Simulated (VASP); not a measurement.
# A VASP study of SiGeC2 (PW91): structure first, properties next

What structure does SiGeC2 take at this level, and what are its properties? The steps: rough relaxation of the start cell, relaxing cell and atoms (PW91), single point with fields (PW91), bands along the symmetry lines (PW91), total and projected DOS (PW91), volume scan with PW91, fit for PW91, field gradients at the nuclei (PW91) and response to an electric field (PW91). The cell is invented: it takes the structure of COD entry 1011031, SiC (space group 216 there), with some of its atoms replaced by other elements, volume scaled by an estimate. It may not be a known or stable phase.

Calculated with VASP 6.6.1; PW91; plane waves and PAW (Ge_d, Si, C); invented cell.

Report form: the programs' logs are mostly left out.

### 1. Set-up

Before any relaxation, the start is as follows. The structure is trigonal, space group R3m (No. 160). The conventional cell has a = 3.124 Å, b = 3.124 Å, c = 15.306 Å, α = 90.00°, β = 90.00°, γ = 120.00°. Nearest to Ge lie 4 C at 1.91 Å. Si has 4 C at 1.91 Å nearest. C has 1 Si at 1.91 Å and 3 Ge at 1.91 Å nearest. Nearest to C lie 1 Ge at 1.91 Å and 3 Si at 1.91 Å. It derives from SiC. it takes the structure of COD entry 1011031, SiC (space group 216 there), with some of its atoms replaced by other elements, volume scaled by an estimate. Farther neighbours are not listed.

Coordinates:

```cif
data_structure
_symmetry_space_group_name_H-M 'P 1'
_symmetry_Int_Tables_number 1
_cell_length_a 5.4114
_cell_length_b 5.4114
_cell_length_c 5.4114
_cell_angle_alpha 33.557
_cell_angle_beta 33.557
_cell_angle_gamma 33.557
_cell_volume 43.13
loop_
_atom_site_label
_atom_site_type_symbol
_atom_site_fract_x
_atom_site_fract_y
_atom_site_fract_z
_atom_site_occupancy
Ge1 Ge 0.50000 0.50000 0.50000 1
Si2 Si 0.00000 0.00000 0.00000 1
C3 C 0.12500 0.12500 0.12500 1
C4 C 0.62500 0.62500 0.62500 1
```

### 2. Rough relaxation of the start cell

The start is only an estimate, so a cheap relaxation brings it near a minimum before any careful run. PW91 is the forerunner of PBE and gives much the same.

Contents of INCAR:

```
SYSTEM = SiGeC2
PREC = Normal
ENCUT = 520
EDIFF = 1E-05
NELM = 60
ISMEAR = -1
SIGMA = 0.05
LREAL = .FALSE.
ALGO = Fast
GGA = 91
NBANDS = 19
LORBIT = 11
LWAVE = .FALSE.
LCHARG = .FALSE.
KPAR = 2
IBRION = 2
NSW = 40
ISIF = 3
EDIFFG = -0.04
```

Contents of POSCAR:

```
SiGeC2
1.0
    1.5621450000      0.9019050000      5.1019430000
   -1.5621450000      0.9019050000      5.1019430000
    0.0000000000     -1.8038090000      5.1019430000
Ge Si C
1 1 2
Direct
    0.5000000000      0.5000000000      0.5000000000
    0.0000000000      0.0000000000      0.0000000000
    0.1250000000      0.1250000000      0.1250000000
    0.6250000000      0.6250000000      0.6250000000
```

Contents of KPOINTS:

```
Automatic mesh
0
Gamma
6 6 6
0 0 0
```

The projector-augmented-wave data sets are Ge_d, Si and C (PBE family, release 64).

Command:

```bash
mpirun -np 2 vasp_std
```

Wall time 75 s (2 MPI ranks of AMD EPYC 7R43, shared host); peak memory 0.29 GiB.

The gap is read on the k-mesh alone, so it is an upper bound where the band edges lie off the mesh. This relaxation is a rough one on cheap settings, only to bring the start near its minimum. The PAW data sets were made with PBE, which is usual practice but a small mismatch for other functionals. The run keeps the 6 symmetry operations of its start, so it cannot find a distortion of lower symmetry.

Step by step:

| step | energy less that of the first step (eV) | largest force (eV/Å) | pressure (GPa) | volume (Å³) |
| --- | --- | --- | --- | --- |
| 1 | 0.0000 | 1.5977 | 11.39 | 43.13 |
| 2 | -0.0615 | 0.5558 | -9.55 | 48.09 |
| 3 | -0.1547 | 0.3131 | -1.61 | 45.79 |
| 4 | -0.1547 | 0.3342 | -1.23 | 45.73 |
| 5 | -0.1596 | 0.0880 | 0.82 | 45.24 |
| 6 | -0.1601 | 0.0381 | 0.17 | 45.35 |

| conventional cell, symmetrised | before | after | change |
| --- | --- | --- | --- |
| a (Å) | 3.124 | 3.177 | +1.7 % |
| b (Å) | 3.124 | 3.177 | +1.7 % |
| c (Å) | 15.306 | 15.561 | +1.7 % |
| volume (Å³/atom) | 10.78 | 11.34 | +5.1 % |

The atoms that moved most (Å, as changes of fractional coordinates times the final cell):

| atom | dx | dy | dz | length |
| --- | --- | --- | --- | --- |
| C3 | 0.000 | 0.000 | -0.055 | 0.055 |
| C4 | 0.000 | 0.000 | 0.054 | 0.054 |
| Si2 | 0.000 | 0.000 | 0.007 | 0.007 |
| Ge1 | 0.000 | 0.000 | -0.006 | 0.006 |

The relaxed structure:

```cif
data_structure
_symmetry_space_group_name_H-M 'P 1'
_symmetry_Int_Tables_number 1
_cell_length_a 5.5018
_cell_length_b 5.5018
_cell_length_c 5.5018
_cell_angle_alpha 33.566
_cell_angle_beta 33.566
_cell_angle_gamma 33.566
_cell_volume 45.35
loop_
_atom_site_label
_atom_site_type_symbol
_atom_site_fract_x
_atom_site_fract_y
_atom_site_fract_z
_atom_site_occupancy
Ge1 Ge 0.49959 0.49959 0.49959 1
Si2 Si 0.00047 0.00047 0.00047 1
C3 C 0.12149 0.12149 0.12149 1
C4 C 0.62845 0.62845 0.62845 1
```

Numbers from this step:

```
electrons                       : 26
bands                           : 19
irreducible k-points            : 32
symmetry operations             : 6
free energy (TOTEN)             : -27.90 eV
Fermi energy                    : 8.098 eV
pressure                        : 0.1654 GPa
metallic                        : no
valence top at k                : 0, 0, 0
conduction bottom at k          : 0.5, 0.5, 0
least direct gap at k           : 0.5, 0.5, 0
SCF cycles over all ionic steps : 46
gap on the k-mesh               : 1.476 eV
least direct gap on the k-mesh  : 2.742 eV
```

It ends with a largest force of 0.038 eV/Å and a pressure of 0.17 GPa.

### 3. Relaxing cell and atoms (PW91)

Properties are meant for the cell that this level of theory prefers, so cell and atoms are relaxed first (ISIF = 3) until forces and stress are small; EDIFFG sets the threshold.

Contents of INCAR:

```
SYSTEM = SiGeC2
PREC = Accurate
ENCUT = 520
EDIFF = 1E-06
NELM = 100
ISMEAR = -1
SIGMA = 0.05
LREAL = .FALSE.
ALGO = Normal
GGA = 91
NBANDS = 19
LORBIT = 11
LWAVE = .FALSE.
LCHARG = .FALSE.
KPAR = 2
IBRION = 2
NSW = 60
ISIF = 3
EDIFFG = -0.01
```

Contents of POSCAR:

```
SiGeC2
1.0
    1.5886208512      0.9171908424      5.1869735523
   -1.5886208512      0.9171908424      5.1869735523
    0.0000000000     -1.8343806513      5.1869735494
Ge Si C
1 1 2
Direct
    0.4995852138      0.4995852138      0.4995852139
    0.0004743037      0.0004743037      0.0004743037
    0.1214886734      0.1214886734      0.1214886735
    0.6284518090      0.6284518090      0.6284518090
```

Contents of KPOINTS:

```
Automatic mesh
0
Gamma
10 10 10
0 0 0
```

Command:

```bash
mpirun -np 2 vasp_std
```

Elapsed: 7 min, on 2 MPI ranks; peak memory 0.62 GiB; 14 min of CPU time.

Relaxation path:

| step | energy less that of the first step (eV) | largest force (eV/Å) | pressure (GPa) | volume (Å³) |
| --- | --- | --- | --- | --- |
| 1 | 0.0000 | 0.0373 | 0.24 | 45.35 |
| 2 | 0.0000 | 0.0455 | -0.24 | 45.46 |
| 3 | -0.0001 | 0.0145 | 0.02 | 45.40 |
| 4 | -0.0001 | 0.0151 | -0.07 | 45.41 |
| 5 | -0.0001 | 0.0163 | -0.06 | 45.40 |
| 6 | -0.0001 | 0.0150 | -0.02 | 45.40 |
| 7 | -0.0001 | 0.0046 | 0.01 | 45.40 |

| conventional cell, symmetrised | before | after | change |
| --- | --- | --- | --- |
| a (Å) | 3.177 | 3.177 | +0.0 % |
| b (Å) | 3.177 | 3.177 | +0.0 % |
| c (Å) | 15.561 | 15.577 | +0.1 % |
| volume (Å³/atom) | 11.34 | 11.35 | +0.1 % |

The relaxed structure:

```cif
data_structure
_symmetry_space_group_name_H-M 'P 1'
_symmetry_Int_Tables_number 1
_cell_length_a 5.5067
_cell_length_b 5.5067
_cell_length_c 5.5067
_cell_angle_alpha 33.537
_cell_angle_beta 33.537
_cell_angle_gamma 33.537
_cell_volume 45.40
loop_
_atom_site_label
_atom_site_type_symbol
_atom_site_fract_x
_atom_site_fract_y
_atom_site_fract_z
_atom_site_occupancy
Ge1 Ge 0.49961 0.49961 0.49961 1
Si2 Si 0.00042 0.00042 0.00042 1
C3 C 0.12144 0.12144 0.12144 1
C4 C 0.62852 0.62852 0.62852 1
```

Numbers from this step:

| Property | Result |
| --- | --- |
| irreducible k-points | 116 |
| free energy (TOTEN) | -27.91 eV |
| Fermi energy | 8.102 eV |
| pressure | 0.008411 GPa |
| SCF cycles over all ionic steps | 36 |
| gap on the k-mesh | 1.475 eV |
| least direct gap on the k-mesh | 2.744 eV |

It ends with a largest force of 0.005 eV/Å and a pressure of 0.01 GPa.

### 4. Single point with fields (PW91)

The relaxed cell gets a fresh self-consistent run, on a basis set for its own volume, to fix the density and to check the remaining stress.

INCAR, as its differences from that of step 3:

```diff
@@ -13,7 +13,5 @@
 LWAVE = .FALSE.
-LCHARG = .FALSE.
-KPAR = 2
-IBRION = 2
-NSW = 60
-ISIF = 3
-EDIFFG = -0.01
+LCHARG = .TRUE.
+ISIF = 2
+LELF = .TRUE.
+LVHAR = .TRUE.
```

Contents of POSCAR:

```
SiGeC2
1.0
    1.5887017391      0.9172375434      5.1921673752
   -1.5887017391      0.9172375434      5.1921673752
    0.0000000000     -1.8344740522      5.1921673721
Ge Si C
1 1 2
Direct
    0.4996131483      0.4996131483      0.4996131484
    0.0004234910      0.0004234910      0.0004234910
    0.1214411159      0.1214411159      0.1214411160
    0.6285222446      0.6285222446      0.6285222446
```

KPOINTS is that of step 3.

Command:

```bash
mpirun -np 2 vasp_std
```

It took 2.8 min on 2 MPI ranks; peak memory 0.43 GiB; 5.6 min of CPU time.

This step gave:

```yaml
scf_cycles: 13
bands: 20
fermi_energy: 8.101 eV
pressure: 0.02140 GPa
```

Valence electrons inside each PAW sphere by angular momentum. Sphere charges, by row:

| atom | s (e) | p (e) | d (e) | tot (e) |
| --- | --- | --- | --- | --- |
| Ge1 | 1.057 | 1.39 | 10.2 | 12.65 |
| Si2 | 0.703 | 0.935 | 0 | 1.639 |
| C3 | 0.837 | 1.639 | 0 | 2.475 |
| C4 | 0.831 | 1.627 | 0 | 2.458 |

ELF in the ac plane of the conventional cell at fractional y = 0.000, with atoms of Ge and Si and C within 0.2 Å of it. It is the smooth field of the valence electrons, not physical close to the nuclei.

Ten even steps from '0' (0.02) to '9' (0.91), each cell a mean:
```
12578877788742
22345555555432
00012233321100
00123444443200
00135777765310
00024677653100
11112344321111
56666533456666
24798754589863
56776421256776
66643100123566
21244433344321
22355666665432
22334555554322
00012333321100
00124677764200
00147999986310
00024677753100
00011233321100
55554333334555
35787533468874
46776321246875
99863100124689
22355544555432
```
Columns run along a (3.2 Å), rows up along c (15.6 Å), edges of the conventional cell, whose origin can differ from the input's. Atoms in or near the plane, at fractional coordinates: Ge at (0.00, 0.50), Si at (0.00, 0.00), C at (0.00, 0.12), C at (0.00, 0.63).

Valence density in the ac plane of the conventional cell at fractional y = 0.000, with atoms of Ge and Si and C within 0.2 Å of it. It is the smooth field of the valence electrons, not physical close to the nuclei.

Ten steps, logarithmic in the rise over the least value, from '0' (0 e/Å³) to '9' (13 e/Å³), each cell a mean:
```
01233322333321
11112222221111
00001111111000
00012233321100
00112334332100
00011233221100
00001111111000
33322211222233
55543222223455
55432111122345
54321100012245
99753211123689
98743322233578
22222222222222
00001111111000
00012223221100
00112334332100
00011222221000
00001111111000
32222222222222
55443222233455
55432111123455
44321100012234
01222211122220
```
Columns run along a (3.2 Å), rows up along c (15.6 Å), edges of the conventional cell, whose origin can differ from the input's. Atoms in or near the plane, at fractional coordinates: Ge at (0.00, 0.50), Si at (0.00, 0.00), C at (0.00, 0.12), C at (0.00, 0.63).

Electrostatic potential energy in the ac plane of the conventional cell at fractional y = 0.000, with atoms of Ge and Si and C within 0.2 Å of it. With pseudopotentials it is smooth inside the atoms' cores, unlike the true potential.

Ten even steps from '_' (-55 eV) to '@' (3 eV), each cell a mean:
```
__..--**%%@@@@@@@@%%%%++::__
%%%%%%@@@@@@@@@@@@@@@@@@%%%%
@@@@@@@@@@@@@@@@@@@@@@@@@@@@
@@@@@@@@@@%%######%%@@@@@@@@
@@@@@@@@@@%%%%##%%%%@@@@@@@@
@@@@@@@@@@@@@@@@@@@@@@@@@@@@
@@@@@@@@@@@@@@@@@@@@@@@@@@@@
%%%%@@@@@@%%%%%%%%%%@@@@%%%%
++--==%%%%%%%%%%%%%%%%##----
====**%%@@@@@@@@@@@@@@%%++==
****##%%@@@@@@@@@@@@@@%%##**
____::==##@@@@@@@@%%**--..__
....--++%%@@@@@@@@%%##==::..
##%%%%@@@@@@@@@@@@@@@@@@%%##
@@@@@@@@@@@@@@@@@@@@@@@@@@@@
@@@@@@@@@@%%%%%%%%%%@@@@@@@@
@@@@@@@@@@%%%%%%%%%%@@@@@@@@
@@@@@@@@@@@@@@@@@@@@@@@@@@@@
@@@@@@@@@@@@@@@@@@@@@@@@@@@@
%%@@@@@@@@%%######%%@@@@@@@@
==--++%%%%%%%%%%%%%%%%##----
==--++%%@@@@@@@@@@@@@@##==--
****##%%@@@@@@@@@@@@@@%%##**
____..++%%@@@@@@@@%%##==____
```
Columns run along a (3.2 Å; values clipped at the 3rd and 97th percentile), rows up along c (15.6 Å), edges of the conventional cell, whose origin can differ from the input's. Atoms in or near the plane, at fractional coordinates: Ge at (0.00, 0.50), Si at (0.00, 0.00), C at (0.00, 0.12), C at (0.00, 0.63).

In this run the pressure is 0.02 GPa, small enough to go on.

### 5. Bands along the symmetry lines (PW91)

The mesh alone shows little of the dispersion and can miss band extrema, so KPOINTS_OPT adds a path through the symmetry points after the self-consistent cycle.

Contents of INCAR:

```
SYSTEM = SiGeC2
PREC = Accurate
ENCUT = 520
EDIFF = 1E-06
NELM = 100
ISMEAR = -1
SIGMA = 0.05
LREAL = .FALSE.
ALGO = Normal
GGA = 91
NBANDS = 27
LORBIT = 11
LWAVE = .FALSE.
LCHARG = .FALSE.
KPAR = 2
```

POSCAR is that of step 4.

KPOINTS is that of step 4.

Contents of KPOINTS_OPT:

```
Line mode
16
Line-mode
Reciprocal
  0.00000000   0.00000000   0.00000000 GAMMA
  0.50000000   0.00000000   0.00000000 L

  0.50000000   0.00000000   0.00000000 L
  0.50000000   0.18747200  -0.18747200 B1

  0.81252800   0.50000000   0.18747200 B
  0.50000000   0.50000000   0.50000000 Z

  0.50000000   0.50000000   0.50000000 Z
  0.00000000   0.00000000   0.00000000 GAMMA

  0.00000000   0.00000000   0.00000000 GAMMA
  0.34373600   0.00000000  -0.34373600 X

  0.65626400   0.34373600   0.00000000 Q
  0.50000000   0.50000000   0.00000000 F

  0.50000000   0.50000000   0.00000000 F
  0.65626400   0.65626400   0.18747200 P1

  0.65626400   0.65626400   0.18747200 P1
  0.50000000   0.50000000   0.50000000 Z

  0.50000000   0.00000000   0.00000000 L
  0.81252800   0.34373600   0.34373600 P
```

Command:

```bash
mpirun -np 2 vasp_std
```

The job ended after 6.2 min (2 MPI ranks; peak memory 0.73 GiB; 12 min of CPU time).

Spin-orbit coupling is off here; it would split degenerate levels, and it lifts a valence top of Ge p states by about 0.1 eV.

This step gave:

```
bands                             : 27
pressure                          : -0.02036 GPa
least gap on mesh and path        : 1.475 eV
least direct gap on mesh and path : 2.744 eV
```

Electronic bands along the path, in eV, zero at the valence-band top; v1 is the highest filled band, c1 the lowest empty one:

| point | v4 | v3 | v2 | v1 | c1 | c2 | c3 | c4 |
| --- | --- | --- | --- | --- | --- | --- | --- | --- |
| Γ | -1.36 | -0.13 | 0.00 | 0.00 | 4.04 | 4.62 | 6.48 | 6.48 |
| 0.47 of the way | -3.22 | -2.09 | -1.22 | -1.07 | 4.19 | 5.12 | 5.89 | 7.76 |
| L | -4.26 | -4.06 | -2.65 | -2.40 | 3.20 | 3.93 | 6.69 | 7.41 |
| 0.47 of the way | -4.88 | -4.76 | -3.16 | -2.99 | 4.65 | 5.35 | 6.51 | 7.57 |
| B1 | -5.13 | -5.02 | -2.80 | -2.57 | 3.62 | 4.08 | 7.35 | 7.99 |
| jump to B | -5.13 | -5.02 | -2.80 | -2.57 | 3.62 | 4.08 | 7.35 | 7.99 |
| 0.53 of the way | -3.28 | -3.10 | -1.90 | -1.66 | 4.43 | 4.74 | 5.98 | 6.88 |
| Z | -1.07 | -1.07 | -0.48 | -0.48 | 4.68 | 4.77 | 7.02 | 7.02 |
| 0.47 of the way | -1.23 | -1.23 | -0.24 | -0.24 | 4.33 | 5.02 | 6.69 | 6.80 |
| Γ | -1.36 | -0.13 | 0.00 | 0.00 | 4.04 | 4.62 | 6.48 | 6.48 |
| 0.53 of the way | -4.60 | -3.59 | -3.01 | -0.71 | 5.02 | 5.72 | 6.74 | 7.11 |
| X | -5.65 | -4.67 | -3.07 | -2.50 | 3.37 | 4.98 | 6.72 | 7.96 |
| jump to Q | -5.65 | -4.67 | -3.07 | -2.50 | 3.37 | 4.98 | 6.72 | 7.96 |
| 0.53 of the way | -4.58 | -3.23 | -2.51 | -1.67 | 2.22 | 4.51 | 5.38 | 6.15 |
| F | -3.43 | -3.42 | -1.30 | -1.27 | 1.47 | 3.43 | 4.40 | 6.94 |
| 0.47 of the way | -3.48 | -3.40 | -1.49 | -1.31 | 1.56 | 3.55 | 4.51 | 6.88 |
| P1 | -3.61 | -3.30 | -2.07 | -1.47 | 1.83 | 3.91 | 4.77 | 6.54 |
| 0.47 of the way | -3.28 | -2.61 | -2.46 | -0.92 | 3.29 | 5.16 | 5.72 | 7.07 |
| Z | -1.07 | -1.07 | -0.48 | -0.48 | 4.68 | 4.77 | 7.02 | 7.02 |
| jump to L | -4.26 | -4.06 | -2.65 | -2.40 | 3.20 | 3.93 | 6.69 | 7.41 |
| 0.47 of the way | -4.32 | -3.28 | -2.98 | -1.99 | 2.68 | 4.47 | 5.40 | 6.99 |
| P | -3.61 | -3.30 | -2.07 | -1.47 | 1.83 | 3.91 | 4.77 | 6.54 |

Of the projections kept (Ge, Si, C), the largest for each band there; the rest of the weight can lie on other orbitals:

| point | v4 | v3 | v2 | v1 | c1 | c2 | c3 | c4 |
| --- | --- | --- | --- | --- | --- | --- | --- | --- |
| Γ | C 0.68 | C 0.78 | C 0.74 | C 0.74 | C 0.51 | C 0.63 | Si 0.67 | Si 0.67 |
| L | C 0.51 | C 0.49 | C 0.62 | C 0.53 | Si 0.58 | Ge 0.70 | C 0.61 | C 0.60 |
| B1 | C 0.51 | Ge 0.46 | C 0.58 | C 0.54 | Ge 0.55 | C 0.39 | C 0.68 | C 0.61 |
| B | C 0.51 | Ge 0.46 | C 0.58 | C 0.54 | Ge 0.55 | C 0.39 | C 0.68 | C 0.61 |
| Z | C 0.77 | C 0.77 | C 0.63 | C 0.63 | Ge 0.51 | Si 0.49 | Si 0.81 | Si 0.81 |
| Γ | C 0.68 | C 0.78 | C 0.74 | C 0.74 | C 0.51 | C 0.63 | Si 0.67 | Si 0.67 |

The path finds the gap of the mesh within 0.02 eV, so the mesh comes close to both band edges.

### 6. Total and projected DOS (PW91)

Here the states are counted by energy and projected on the atoms. The mesh is finer than in the run before.

INCAR, as its differences from that of step 5:

```diff
@@ -5,3 +5,3 @@
 NELM = 100
-ISMEAR = -1
+ISMEAR = -5
 SIGMA = 0.05
@@ -15 +15,2 @@
 KPAR = 2
+NEDOS = 2001
```

POSCAR is that of step 5.

Contents of KPOINTS:

```
Automatic mesh
0
Gamma
14 14 14
0 0 0
```

Command:

```bash
mpirun -np 2 vasp_std
```

Elapsed: 9.1 min, on 2 MPI ranks; peak memory 0.9 GiB.

This step gave:

| Item | Value |
| --- | --- |
| irreducible k-points | 288 |
| Fermi energy | 7.365 eV |
| pressure | -0.01840 GPa |

The density of states has structure finer than the step of the table below, so its rows give means over 1 eV, whole bins alone (the curve runs from -12.0 to 8.63 eV). Peaks (eV: height): total -7.8: 2.88, 4.8: 2.87, 6.9: 2.83, 7.9: 2.62; C p -7.8: 0.430, -3.4: 0.711, -1.5: 0.801, 6.9: 0.378; Ge p -3.4: 0.291, -2.3: 0.302, 6.9: 0.297, 7.9: 0.404; Si p -3.4: 0.248, 4.9: 0.120, 6.9: 0.245, 7.9: 0.278; Ge d -1.4: 0.0621, 4.8: 0.158, 6.9: 0.112, 7.9: 0.117.

States under -12.0 eV and over 8.6 eV are left out. The density of states by energy, zero at the valence-band top; means over each step; 7 of 8 lines; values in states/eV/cell:

| energy (eV) | total | C p | Ge p | Si p | Ge d | C s | Ge s |
| --- | --- | --- | --- | --- | --- | --- | --- |
| -11 | 1.18 | 0.0129 | 0.0730 | 0.0504 | 0.0186 | 0.434 | 0.0672 |
| -10 | 0.171 | 6.9e-4 | 0.0135 | 0.00942 | 0.00333 | 0.0718 | 0.00301 |
| -9 | 0.0498 | 0.00712 | 0.00376 | 0.00225 | 1.6e-4 | 0.00216 | 0.0118 |
| -8 | 1.41 | 0.208 | 0.0705 | 0.0454 | 0.00762 | 0.0735 | 0.313 |
| -7 | 1.09 | 0.172 | 0.0609 | 0.0457 | 0.0134 | 0.0929 | 0.0999 |
| -6 | 0.611 | 0.105 | 0.0393 | 0.0346 | 0.0107 | 0.0678 | 0.0504 |
| -5 | 1.38 | 0.303 | 0.155 | 0.111 | 0.0194 | 0.0542 | 0.0427 |
| -4 | 1.68 | 0.427 | 0.197 | 0.143 | 0.0270 | 0.0476 | 0.0353 |
| -3 | 2.18 | 0.652 | 0.250 | 0.210 | 0.0376 | 0.0348 | 0.0284 |
| -2 | 2.14 | 0.740 | 0.273 | 0.157 | 0.0519 | 0.0212 | 0.0158 |
| -1 | 1.27 | 0.507 | 0.150 | 0.0670 | 0.0505 | 0.00814 | 0.00512 |
| 0 | 0.205 | 0.0914 | 0.0196 | 0.00535 | 0.0125 | 7.2e-4 | 3.4e-4 |
| 1 | 5.3e-5 | 0 | 4.1e-6 | 6.1e-6 | 2.0e-6 | 4.1e-6 | 0 |
| 2 | 0.182 | 0.00678 | 0.0109 | 0.0116 | 0.0124 | 0.0147 | 0.00257 |
| 3 | 0.566 | 0.0378 | 0.0328 | 0.0345 | 0.0328 | 0.0339 | 0.0177 |
| 4 | 1.27 | 0.131 | 0.0662 | 0.0608 | 0.0679 | 0.0657 | 0.0997 |
| 5 | 2.24 | 0.279 | 0.116 | 0.0886 | 0.122 | 0.182 | 0.164 |
| 6 | 1.48 | 0.244 | 0.0904 | 0.0860 | 0.0553 | 0.0903 | 0.119 |
| 7 | 2.34 | 0.309 | 0.257 | 0.214 | 0.0970 | 0.114 | 0.0556 |
| 8 | 2.22 | 0.321 | 0.339 | 0.222 | 0.0975 | 0.0556 | 0.0214 |

The gap on this mesh is 1.47 eV. In the top eV of the valence band the largest shares in the PAW spheres are C p 42 %, Ge p 11 % and Ge d 5 %. The rest lies in smaller channels or between the spheres.

### 7. Volume scan with PW91

An equation of state needs energies on both sides of the minimum, all on one mesh and cutoff.

Contents of INCAR:

```
SYSTEM = SiGeC2
PREC = Accurate
ENCUT = 520
EDIFF = 1E-06
NELM = 100
ISMEAR = -1
SIGMA = 0.05
LREAL = .FALSE.
ALGO = Normal
GGA = 91
NBANDS = 19
LORBIT = 11
LWAVE = .FALSE.
LCHARG = .FALSE.
KPAR = 2
ISIF = 2
```

Contents of POSCAR:

```
SiGeC2
1.0
    1.5562701545      0.8985131559      5.0861750349
   -1.5562701545      0.8985131559      5.0861750349
    0.0000000000     -1.7970252983      5.0861750318
Ge Si C
1 1 2
Direct
    0.4996131483      0.4996131483      0.4996131484
    0.0004234910      0.0004234910      0.0004234910
    0.1214411159      0.1214411159      0.1214411160
    0.6285222446      0.6285222446      0.6285222446
```

Contents of KPOINTS:

```
Automatic mesh
0
Gamma
10 10 10
0 0 0
```

Command:

```bash
mpirun -np 2 vasp_std
```

It took 2.7 min on 2 MPI ranks; peak memory 0.51 GiB.

The scan keeps the cell's shape and the fractional positions fixed.

Numbers from this step:

```
bands                          : 19
irreducible k-points           : 116
free energy (TOTEN)            : -27.80 eV
Fermi energy                   : 8.802 eV
pressure                       : 13.51 GPa
gap on the k-mesh              : 1.434 eV
least direct gap on the k-mesh : 2.755 eV
```

Force by atom:

| atom | x (eV/Å) | y (eV/Å) | z (eV/Å) | size |
| --- | --- | --- | --- | --- |
| Ge1 | 0.0000 | 0.0000 | 0.0866 | 0.0866 |
| Si2 | 0.0000 | 0.0000 | -0.0919 | 0.0919 |
| C3 | 0.0000 | 0.0000 | 0.0308 | 0.0308 |
| C4 | 0.0000 | 0.0000 | -0.0254 | 0.0254 |

The pressure here is 13.51 GPa.

(Continued in part 2 of 2.)

[Lines on the potential files, build, host, timing and source positions are cut from VASP's logs without a mark.]

[Logs are printed without paths, hosts, clocks, repeated set-up lines and the standing remarks that a program may print on its own settings, such as how far it seeks lower states.]

[Hosts, paths, dates, database ids (printed as entryN), source tags and the programs' standing remarks are cut or masked in the printed files.]

[A measured line is paired with the nearest computed mode of its activity, which favours agreement.]

[In band tables of VASP the shares of atoms and orbitals are scaled to a sum of 1 inside the atoms' spheres.]
